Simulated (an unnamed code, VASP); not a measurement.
# Ge (Germanium): VASP beside the unnamed code, part 5 of 5

Wanted: the spread between two codes on one cell, functional and k mesh. The structure shown is the end of the unnamed-code relaxation below.

VASP 6.6.1 and the unnamed code.

So far. Step 6 (VASP: single point, r2SCAN, pair 2): The run ends at a pressure of 7.52 GPa, with forces up to 0.0023 eV/Å.

## 9. VASP: single point, r2SCAN, pair 3

Level of this step: r2SCAN; plane waves and PAW (Ge_d) (VASP).

The same cell, functional, mesh and smearing now go to VASP, with its own data sets.

The input, INCAR:

```
SYSTEM = Ge
PREC = Accurate
ENCUT = 550
EDIFF = 1E-06
NELM = 120
ISMEAR = 0
SIGMA = 0.02
LREAL = .FALSE.
ALGO = Normal
METAGGA = R2SCAN
LASPH = .TRUE.
NBANDS = 20
LORBIT = 11
LWAVE = .FALSE.
LCHARG = .FALSE.
ISIF = 2
ISYM = 2
GGA_COMPAT = .FALSE.
EFERMI = MIDGAP
LMIXTAU = .TRUE.
KPAR = 2
```

The input, POSCAR:

```
Ge
1.0
    0.0000000000      2.7985792792      2.7985792792
    2.7985792792      0.0000000000      2.7985792792
    2.7985792792      2.7985792792      0.0000000000
Ge
2
Direct
    0.4999839011      0.4999839011      0.4999839011
    0.7500160989      0.7500160989      0.7500160989
```

The input, KPOINTS:

```
Points of the shifted mesh
1728
Reciprocal
 0.0416666667  0.0416666667  0.0416666667 1
 0.0416666667  0.0416666667  0.1250000000 1
 0.0416666667  0.0416666667  0.2083333333 1
 0.0416666667  0.0416666667  0.2916666667 1
 0.0416666667  0.0416666667  0.3750000000 1
 0.0416666667  0.0416666667  0.4583333333 1
 0.0416666667  0.0416666667  0.5416666667 1
 0.0416666667  0.0416666667  0.6250000000 1
 0.0416666667  0.0416666667  0.7083333333 1
 0.0416666667  0.0416666667  0.7916666667 1
 0.0416666667  0.0416666667  0.8750000000 1
 0.0416666667  0.0416666667  0.9583333333 1
 0.0416666667  0.1250000000  0.0416666667 1
 0.0416666667  0.1250000000  0.1250000000 1
 0.0416666667  0.1250000000  0.2083333333 1
 0.0416666667  0.1250000000  0.2916666667 1
 0.0416666667  0.1250000000  0.3750000000 1
 0.0416666667  0.1250000000  0.4583333333 1
 0.0416666667  0.1250000000  0.5416666667 1
 0.0416666667  0.1250000000  0.6250000000 1
 0.0416666667  0.1250000000  0.7083333333 1
 0.0416666667  0.1250000000  0.7916666667 1
 0.0416666667  0.1250000000  0.8750000000 1
 0.0416666667  0.1250000000  0.9583333333 1
 0.0416666667  0.2083333333  0.0416666667 1
 0.0416666667  0.2083333333  0.1250000000 1
 0.0416666667  0.2083333333  0.2083333333 1
 0.0416666667  0.2083333333  0.2916666667 1
 0.0416666667  0.2083333333  0.3750000000 1
 0.0416666667  0.2083333333  0.4583333333 1
 0.0416666667  0.2083333333  0.5416666667 1
 0.0416666667  0.2083333333  0.6250000000 1
 0.0416666667  0.2083333333  0.7083333333 1
 0.0416666667  0.2083333333  0.7916666667 1
 0.0416666667  0.2083333333  0.8750000000 1
 0.0416666667  0.2083333333  0.9583333333 1
 0.0416666667  0.2916666667  0.0416666667 1
 0.0416666667  0.2916666667  0.1250000000 1
 0.0416666667  0.2916666667  0.2083333333 1
 0.0416666667  0.2916666667  0.2916666667 1
 0.0416666667  0.2916666667  0.3750000000 1
 0.0416666667  0.2916666667  0.4583333333 1
 0.0416666667  0.2916666667  0.5416666667 1
 0.0416666667  0.2916666667  0.6250000000 1
 0.0416666667  0.2916666667  0.7083333333 1
 0.0416666667  0.2916666667  0.7916666667 1
 0.0416666667  0.2916666667  0.8750000000 1
 0.0416666667  0.2916666667  0.9583333333 1
 0.0416666667  0.3750000000  0.0416666667 1
 0.0416666667  0.3750000000  0.1250000000 1
 0.0416666667  0.3750000000  0.2083333333 1
 0.0416666667  0.3750000000  0.2916666667 1
 0.0416666667  0.3750000000  0.3750000000 1
 0.0416666667  0.3750000000  0.4583333333 1
 0.0416666667  0.3750000000  0.5416666667 1
 0.0416666667  0.3750000000  0.6250000000 1
 0.0416666667  0.3750000000  0.7083333333 1
 0.0416666667  0.3750000000  0.7916666667 1
 0.0416666667  0.3750000000  0.8750000000 1
 0.0416666667  0.3750000000  0.9583333333 1
 0.0416666667  0.4583333333  0.0416666667 1
 0.0416666667  0.4583333333  0.1250000000 1
 0.0416666667  0.4583333333  0.2083333333 1
 0.0416666667  0.4583333333  0.2916666667 1
 0.0416666667  0.4583333333  0.3750000000 1
 0.0416666667  0.4583333333  0.4583333333 1
 0.0416666667  0.4583333333  0.5416666667 1
 0.0416666667  0.4583333333  0.6250000000 1
 0.0416666667  0.4583333333  0.7083333333 1
 0.0416666667  0.4583333333  0.7916666667 1
 0.0416666667  0.4583333333  0.8750000000 1
 0.0416666667  0.4583333333  0.9583333333 1
 0.0416666667  0.5416666667  0.0416666667 1
 0.0416666667  0.5416666667  0.1250000000 1
 0.0416666667  0.5416666667  0.2083333333 1
 0.0416666667  0.5416666667  0.2916666667 1
 0.0416666667  0.5416666667  0.3750000000 1
 0.0416666667  0.5416666667  0.4583333333 1
 0.0416666667  0.5416666667  0.5416666667 1
 0.0416666667  0.5416666667  0.6250000000 1
 0.0416666667  0.5416666667  0.7083333333 1
 0.0416666667  0.5416666667  0.7916666667 1
 0.0416666667  0.5416666667  0.8750000000 1
 0.0416666667  0.5416666667  0.9583333333 1
 0.0416666667  0.6250000000  0.0416666667 1
 0.0416666667  0.6250000000  0.1250000000 1
 0.0416666667  0.6250000000  0.2083333333 1
 0.0416666667  0.6250000000  0.2916666667 1
 0.0416666667  0.6250000000  0.3750000000 1
 0.0416666667  0.6250000000  0.4583333333 1
 0.0416666667  0.6250000000  0.5416666667 1
 0.0416666667  0.6250000000  0.6250000000 1
 0.0416666667  0.6250000000  0.7083333333 1
 0.0416666667  0.6250000000  0.7916666667 1
 0.0416666667  0.6250000000  0.8750000000 1
 0.0416666667  0.6250000000  0.9583333333 1
 0.0416666667  0.7083333333  0.0416666667 1
 0.0416666667  0.7083333333  0.1250000000 1
 0.0416666667  0.7083333333  0.2083333333 1
 0.0416666667  0.7083333333  0.2916666667 1
 0.0416666667  0.7083333333  0.3750000000 1
 0.0416666667  0.7083333333  0.4583333333 1
 0.0416666667  0.7083333333  0.5416666667 1
 0.0416666667  0.7083333333  0.6250000000 1
 0.0416666667  0.7083333333  0.7083333333 1
 0.0416666667  0.7083333333  0.7916666667 1
 0.0416666667  0.7083333333  0.8750000000 1
 0.0416666667  0.7083333333  0.9583333333 1
 0.0416666667  0.7916666667  0.0416666667 1
 0.0416666667  0.7916666667  0.1250000000 1
 0.0416666667  0.7916666667  0.2083333333 1
 0.0416666667  0.7916666667  0.2916666667 1
[... 1390 lines left out ...]
 0.8750000000  0.4583333333  0.1250000000 1
 0.8750000000  0.4583333333  0.2083333333 1
 0.8750000000  0.4583333333  0.2916666667 1
 0.8750000000  0.4583333333  0.3750000000 1
 0.8750000000  0.4583333333  0.4583333333 1
 0.8750000000  0.4583333333  0.5416666667 1
 0.8750000000  0.4583333333  0.6250000000 1
 0.8750000000  0.4583333333  0.7083333333 1
 0.8750000000  0.4583333333  0.7916666667 1
 0.8750000000  0.4583333333  0.8750000000 1
 0.8750000000  0.4583333333  0.9583333333 1
 0.8750000000  0.5416666667  0.0416666667 1
 0.8750000000  0.5416666667  0.1250000000 1
 0.8750000000  0.5416666667  0.2083333333 1
 0.8750000000  0.5416666667  0.2916666667 1
 0.8750000000  0.5416666667  0.3750000000 1
 0.8750000000  0.5416666667  0.4583333333 1
 0.8750000000  0.5416666667  0.5416666667 1
 0.8750000000  0.5416666667  0.6250000000 1
 0.8750000000  0.5416666667  0.7083333333 1
 0.8750000000  0.5416666667  0.7916666667 1
 0.8750000000  0.5416666667  0.8750000000 1
 0.8750000000  0.5416666667  0.9583333333 1
 0.8750000000  0.6250000000  0.0416666667 1
 0.8750000000  0.6250000000  0.1250000000 1
 0.8750000000  0.6250000000  0.2083333333 1
 0.8750000000  0.6250000000  0.2916666667 1
 0.8750000000  0.6250000000  0.3750000000 1
 0.8750000000  0.6250000000  0.4583333333 1
 0.8750000000  0.6250000000  0.5416666667 1
 0.8750000000  0.6250000000  0.6250000000 1
 0.8750000000  0.6250000000  0.7083333333 1
 0.8750000000  0.6250000000  0.7916666667 1
 0.8750000000  0.6250000000  0.8750000000 1
 0.8750000000  0.6250000000  0.9583333333 1
 0.8750000000  0.7083333333  0.0416666667 1
 0.8750000000  0.7083333333  0.1250000000 1
 0.8750000000  0.7083333333  0.2083333333 1
 0.8750000000  0.7083333333  0.2916666667 1
 0.8750000000  0.7083333333  0.3750000000 1
 0.8750000000  0.7083333333  0.4583333333 1
 0.8750000000  0.7083333333  0.5416666667 1
 0.8750000000  0.7083333333  0.6250000000 1
 0.8750000000  0.7083333333  0.7083333333 1
 0.8750000000  0.7083333333  0.7916666667 1
 0.8750000000  0.7083333333  0.8750000000 1
 0.8750000000  0.7083333333  0.9583333333 1
 0.8750000000  0.7916666667  0.0416666667 1
 0.8750000000  0.7916666667  0.1250000000 1
 0.8750000000  0.7916666667  0.2083333333 1
 0.8750000000  0.7916666667  0.2916666667 1
 0.8750000000  0.7916666667  0.3750000000 1
 0.8750000000  0.7916666667  0.4583333333 1
 0.8750000000  0.7916666667  0.5416666667 1
 0.8750000000  0.7916666667  0.6250000000 1
 0.8750000000  0.7916666667  0.7083333333 1
 0.8750000000  0.7916666667  0.7916666667 1
 0.8750000000  0.7916666667  0.8750000000 1
 0.8750000000  0.7916666667  0.9583333333 1
 0.8750000000  0.8750000000  0.0416666667 1
 0.8750000000  0.8750000000  0.1250000000 1
 0.8750000000  0.8750000000  0.2083333333 1
 0.8750000000  0.8750000000  0.2916666667 1
 0.8750000000  0.8750000000  0.3750000000 1
 0.8750000000  0.8750000000  0.4583333333 1
 0.8750000000  0.8750000000  0.5416666667 1
 0.8750000000  0.8750000000  0.6250000000 1
 0.8750000000  0.8750000000  0.7083333333 1
 0.8750000000  0.8750000000  0.7916666667 1
 0.8750000000  0.8750000000  0.8750000000 1
 0.8750000000  0.8750000000  0.9583333333 1
 0.8750000000  0.9583333333  0.0416666667 1
 0.8750000000  0.9583333333  0.1250000000 1
 0.8750000000  0.9583333333  0.2083333333 1
 0.8750000000  0.9583333333  0.2916666667 1
 0.8750000000  0.9583333333  0.3750000000 1
 0.8750000000  0.9583333333  0.4583333333 1
 0.8750000000  0.9583333333  0.5416666667 1
 0.8750000000  0.9583333333  0.6250000000 1
 0.8750000000  0.9583333333  0.7083333333 1
 0.8750000000  0.9583333333  0.7916666667 1
 0.8750000000  0.9583333333  0.8750000000 1
 0.8750000000  0.9583333333  0.9583333333 1
 0.9583333333  0.0416666667  0.0416666667 1
 0.9583333333  0.0416666667  0.1250000000 1
 0.9583333333  0.0416666667  0.2083333333 1
 0.9583333333  0.0416666667  0.2916666667 1
 0.9583333333  0.0416666667  0.3750000000 1
 0.9583333333  0.0416666667  0.4583333333 1
 0.9583333333  0.0416666667  0.5416666667 1
 0.9583333333  0.0416666667  0.6250000000 1
 0.9583333333  0.0416666667  0.7083333333 1
 0.9583333333  0.0416666667  0.7916666667 1
 0.9583333333  0.0416666667  0.8750000000 1
 0.9583333333  0.0416666667  0.9583333333 1
 0.9583333333  0.1250000000  0.0416666667 1
 0.9583333333  0.1250000000  0.1250000000 1
 0.9583333333  0.1250000000  0.2083333333 1
 0.9583333333  0.1250000000  0.2916666667 1
 0.9583333333  0.1250000000  0.3750000000 1
 0.9583333333  0.1250000000  0.4583333333 1
 0.9583333333  0.1250000000  0.5416666667 1
 0.9583333333  0.1250000000  0.6250000000 1
 0.9583333333  0.1250000000  0.7083333333 1
 0.9583333333  0.1250000000  0.7916666667 1
 0.9583333333  0.1250000000  0.8750000000 1
 0.9583333333  0.1250000000  0.9583333333 1
 0.9583333333  0.2083333333  0.0416666667 1
 0.9583333333  0.2083333333  0.1250000000 1
 0.9583333333  0.2083333333  0.2083333333 1
 0.9583333333  0.2083333333  0.2916666667 1
 0.9583333333  0.2083333333  0.3750000000 1
 0.9583333333  0.2083333333  0.4583333333 1
 0.9583333333  0.2083333333  0.5416666667 1
 0.9583333333  0.2083333333  0.6250000000 1
 0.9583333333  0.2083333333  0.7083333333 1
 0.9583333333  0.2083333333  0.7916666667 1
 0.9583333333  0.2083333333  0.8750000000 1
 0.9583333333  0.2083333333  0.9583333333 1
 0.9583333333  0.2916666667  0.0416666667 1
 0.9583333333  0.2916666667  0.1250000000 1
 0.9583333333  0.2916666667  0.2083333333 1
 0.9583333333  0.2916666667  0.2916666667 1
 0.9583333333  0.2916666667  0.3750000000 1
 0.9583333333  0.2916666667  0.4583333333 1
 0.9583333333  0.2916666667  0.5416666667 1
 0.9583333333  0.2916666667  0.6250000000 1
 0.9583333333  0.2916666667  0.7083333333 1
 0.9583333333  0.2916666667  0.7916666667 1
 0.9583333333  0.2916666667  0.8750000000 1
 0.9583333333  0.2916666667  0.9583333333 1
 0.9583333333  0.3750000000  0.0416666667 1
 0.9583333333  0.3750000000  0.1250000000 1
 0.9583333333  0.3750000000  0.2083333333 1
 0.9583333333  0.3750000000  0.2916666667 1
 0.9583333333  0.3750000000  0.3750000000 1
 0.9583333333  0.3750000000  0.4583333333 1
 0.9583333333  0.3750000000  0.5416666667 1
 0.9583333333  0.3750000000  0.6250000000 1
 0.9583333333  0.3750000000  0.7083333333 1
 0.9583333333  0.3750000000  0.7916666667 1
 0.9583333333  0.3750000000  0.8750000000 1
 0.9583333333  0.3750000000  0.9583333333 1
 0.9583333333  0.4583333333  0.0416666667 1
 0.9583333333  0.4583333333  0.1250000000 1
 0.9583333333  0.4583333333  0.2083333333 1
 0.9583333333  0.4583333333  0.2916666667 1
 0.9583333333  0.4583333333  0.3750000000 1
 0.9583333333  0.4583333333  0.4583333333 1
 0.9583333333  0.4583333333  0.5416666667 1
 0.9583333333  0.4583333333  0.6250000000 1
 0.9583333333  0.4583333333  0.7083333333 1
 0.9583333333  0.4583333333  0.7916666667 1
 0.9583333333  0.4583333333  0.8750000000 1
 0.9583333333  0.4583333333  0.9583333333 1
 0.9583333333  0.5416666667  0.0416666667 1
 0.9583333333  0.5416666667  0.1250000000 1
 0.9583333333  0.5416666667  0.2083333333 1
 0.9583333333  0.5416666667  0.2916666667 1
 0.9583333333  0.5416666667  0.3750000000 1
 0.9583333333  0.5416666667  0.4583333333 1
 0.9583333333  0.5416666667  0.5416666667 1
 0.9583333333  0.5416666667  0.6250000000 1
 0.9583333333  0.5416666667  0.7083333333 1
 0.9583333333  0.5416666667  0.7916666667 1
 0.9583333333  0.5416666667  0.8750000000 1
 0.9583333333  0.5416666667  0.9583333333 1
 0.9583333333  0.6250000000  0.0416666667 1
 0.9583333333  0.6250000000  0.1250000000 1
 0.9583333333  0.6250000000  0.2083333333 1
 0.9583333333  0.6250000000  0.2916666667 1
 0.9583333333  0.6250000000  0.3750000000 1
 0.9583333333  0.6250000000  0.4583333333 1
 0.9583333333  0.6250000000  0.5416666667 1
 0.9583333333  0.6250000000  0.6250000000 1
 0.9583333333  0.6250000000  0.7083333333 1
 0.9583333333  0.6250000000  0.7916666667 1
 0.9583333333  0.6250000000  0.8750000000 1
 0.9583333333  0.6250000000  0.9583333333 1
 0.9583333333  0.7083333333  0.0416666667 1
 0.9583333333  0.7083333333  0.1250000000 1
 0.9583333333  0.7083333333  0.2083333333 1
 0.9583333333  0.7083333333  0.2916666667 1
 0.9583333333  0.7083333333  0.3750000000 1
 0.9583333333  0.7083333333  0.4583333333 1
 0.9583333333  0.7083333333  0.5416666667 1
 0.9583333333  0.7083333333  0.6250000000 1
 0.9583333333  0.7083333333  0.7083333333 1
 0.9583333333  0.7083333333  0.7916666667 1
 0.9583333333  0.7083333333  0.8750000000 1
 0.9583333333  0.7083333333  0.9583333333 1
 0.9583333333  0.7916666667  0.0416666667 1
 0.9583333333  0.7916666667  0.1250000000 1
 0.9583333333  0.7916666667  0.2083333333 1
 0.9583333333  0.7916666667  0.2916666667 1
 0.9583333333  0.7916666667  0.3750000000 1
 0.9583333333  0.7916666667  0.4583333333 1
 0.9583333333  0.7916666667  0.5416666667 1
 0.9583333333  0.7916666667  0.6250000000 1
 0.9583333333  0.7916666667  0.7083333333 1
 0.9583333333  0.7916666667  0.7916666667 1
 0.9583333333  0.7916666667  0.8750000000 1
 0.9583333333  0.7916666667  0.9583333333 1
 0.9583333333  0.8750000000  0.0416666667 1
 0.9583333333  0.8750000000  0.1250000000 1
 0.9583333333  0.8750000000  0.2083333333 1
 0.9583333333  0.8750000000  0.2916666667 1
 0.9583333333  0.8750000000  0.3750000000 1
 0.9583333333  0.8750000000  0.4583333333 1
 0.9583333333  0.8750000000  0.5416666667 1
 0.9583333333  0.8750000000  0.6250000000 1
 0.9583333333  0.8750000000  0.7083333333 1
 0.9583333333  0.8750000000  0.7916666667 1
 0.9583333333  0.8750000000  0.8750000000 1
 0.9583333333  0.8750000000  0.9583333333 1
 0.9583333333  0.9583333333  0.0416666667 1
 0.9583333333  0.9583333333  0.1250000000 1
 0.9583333333  0.9583333333  0.2083333333 1
 0.9583333333  0.9583333333  0.2916666667 1
 0.9583333333  0.9583333333  0.3750000000 1
 0.9583333333  0.9583333333  0.4583333333 1
 0.9583333333  0.9583333333  0.5416666667 1
 0.9583333333  0.9583333333  0.6250000000 1
 0.9583333333  0.9583333333  0.7083333333 1
 0.9583333333  0.9583333333  0.7916666667 1
 0.9583333333  0.9583333333  0.8750000000 1
 0.9583333333  0.9583333333  0.9583333333 1
```

PAW data sets: Ge_d (PBE family, release 64).

The run is started by

```sh
$ mpirun -np 2 vasp_std
```

Numbers of over 12 decimals in the logs are rounded to 6 here.

Log:

```text
[... set-up lines as in an earlier step ...]
 entering main loop
       N       E                     dE             d eps       ncg     rms          rms(c)
DAV:   1     0.171789685167E+03    0.17179E+03   -0.15740E+04 74572   0.411E+03
DAV:   2    -0.346303366764E+01   -0.17525E+03   -0.17041E+03 69240   0.629E+02
DAV:   3    -0.295472240193E+02   -0.26084E+02   -0.25889E+02 77472   0.152E+02
DAV:   4    -0.303972003747E+02   -0.84998E+00   -0.84925E+00 78396   0.320E+01
[...]
DAV:  17    -0.277261183907E+02   -0.13636E-05   -0.94925E-08 42696   0.402E-03    0.535E-03
DAV:  18    -0.277261247890E+02   -0.63983E-05   -0.67424E-07 56000   0.721E-03    0.973E-04
DAV:  19    -0.277261253023E+02   -0.51332E-06   -0.72748E-08 37356   0.522E-03
   1 F= -.27726125E+02 E0= -.27726125E+02  d E =-.817958-108
```

Parts of OUTCAR (step 9):

```text
  Total        0.9052104      0.9052104      0.9052104     -0.0013430     -0.0013430     -0.0013430
  in kB       33.0839446     33.0839446     33.0839446     -0.0490852     -0.0490852     -0.0490852
  external PRESSURE =      33.0839446 kB  Pullay stress =       0.0000000 kB

 POSITION                                       TOTAL-FORCE (eV/Angst)
 -----------------------------------------------------------------------------------
      2.79849      2.79849      2.79849         0.000830      0.000830      0.000830
      4.19796      4.19796      4.19796        -0.000830     -0.000830     -0.000830
 -----------------------------------------------------------------------------------
    total drift:                               -0.000000      0.000000      0.000000

  FREE ENERGIE OF THE ION-ELECTRON SYSTEM (eV)
  ---------------------------------------------------
  free  energy   TOTEN  =       -27.7261253023 eV

  energy  without entropy=      -27.7261253023  energy(sigma->0) =      -27.72612530

[... 1 part as in an earlier step ...]

[... 2 further parts left out ...]
[key lines of the parts left out:]
E-fermi :   5.3833
```

The run ends at a pressure of 3.31 GPa, with forces up to 0.0014 eV/Å.

## 10. Comparison

Both answers:

```csv
quantity,unnamed code,VASP,difference
pressure (GPa),3.21,3.31,-0.10
gap on the k mesh (eV),0.641,0.618,+0.023
```

A gap on the mesh is an upper bound, since the band edges may lie between its points.

## 11. Results

```json
{
  "difference in gap on the k mesh (single point, r2SCAN, pair 1)": "0.013 eV",
  "difference in gap on the k mesh (single point, r2SCAN, pair 2)": "0.025 eV",
  "difference in gap on the k mesh (single point, r2SCAN, pair 3)": "0.023 eV"
}
```

In words: The difference in gap on the k mesh is 0.025 eV (single point, r2SCAN, pair 2), within the 0.08 eV picked in this series as the mark of a large difference. 3 further pairs of this series are not shown here. How closely two codes agree says nothing of how well the functional describes the real material.

[Lines on the potential files, build, host, timing and source positions are cut from VASP's logs without a mark.]

[Logs are printed without paths, hosts, clocks, repeated set-up lines and the standing remarks that a program may print on its own settings, such as how far it seeks lower states.]

[Hosts, paths, dates, database ids (printed as entryN), source tags and the programs' standing remarks are cut or masked in the printed files.]

[VASP runs that did not converge can be left out without a line of their own.]
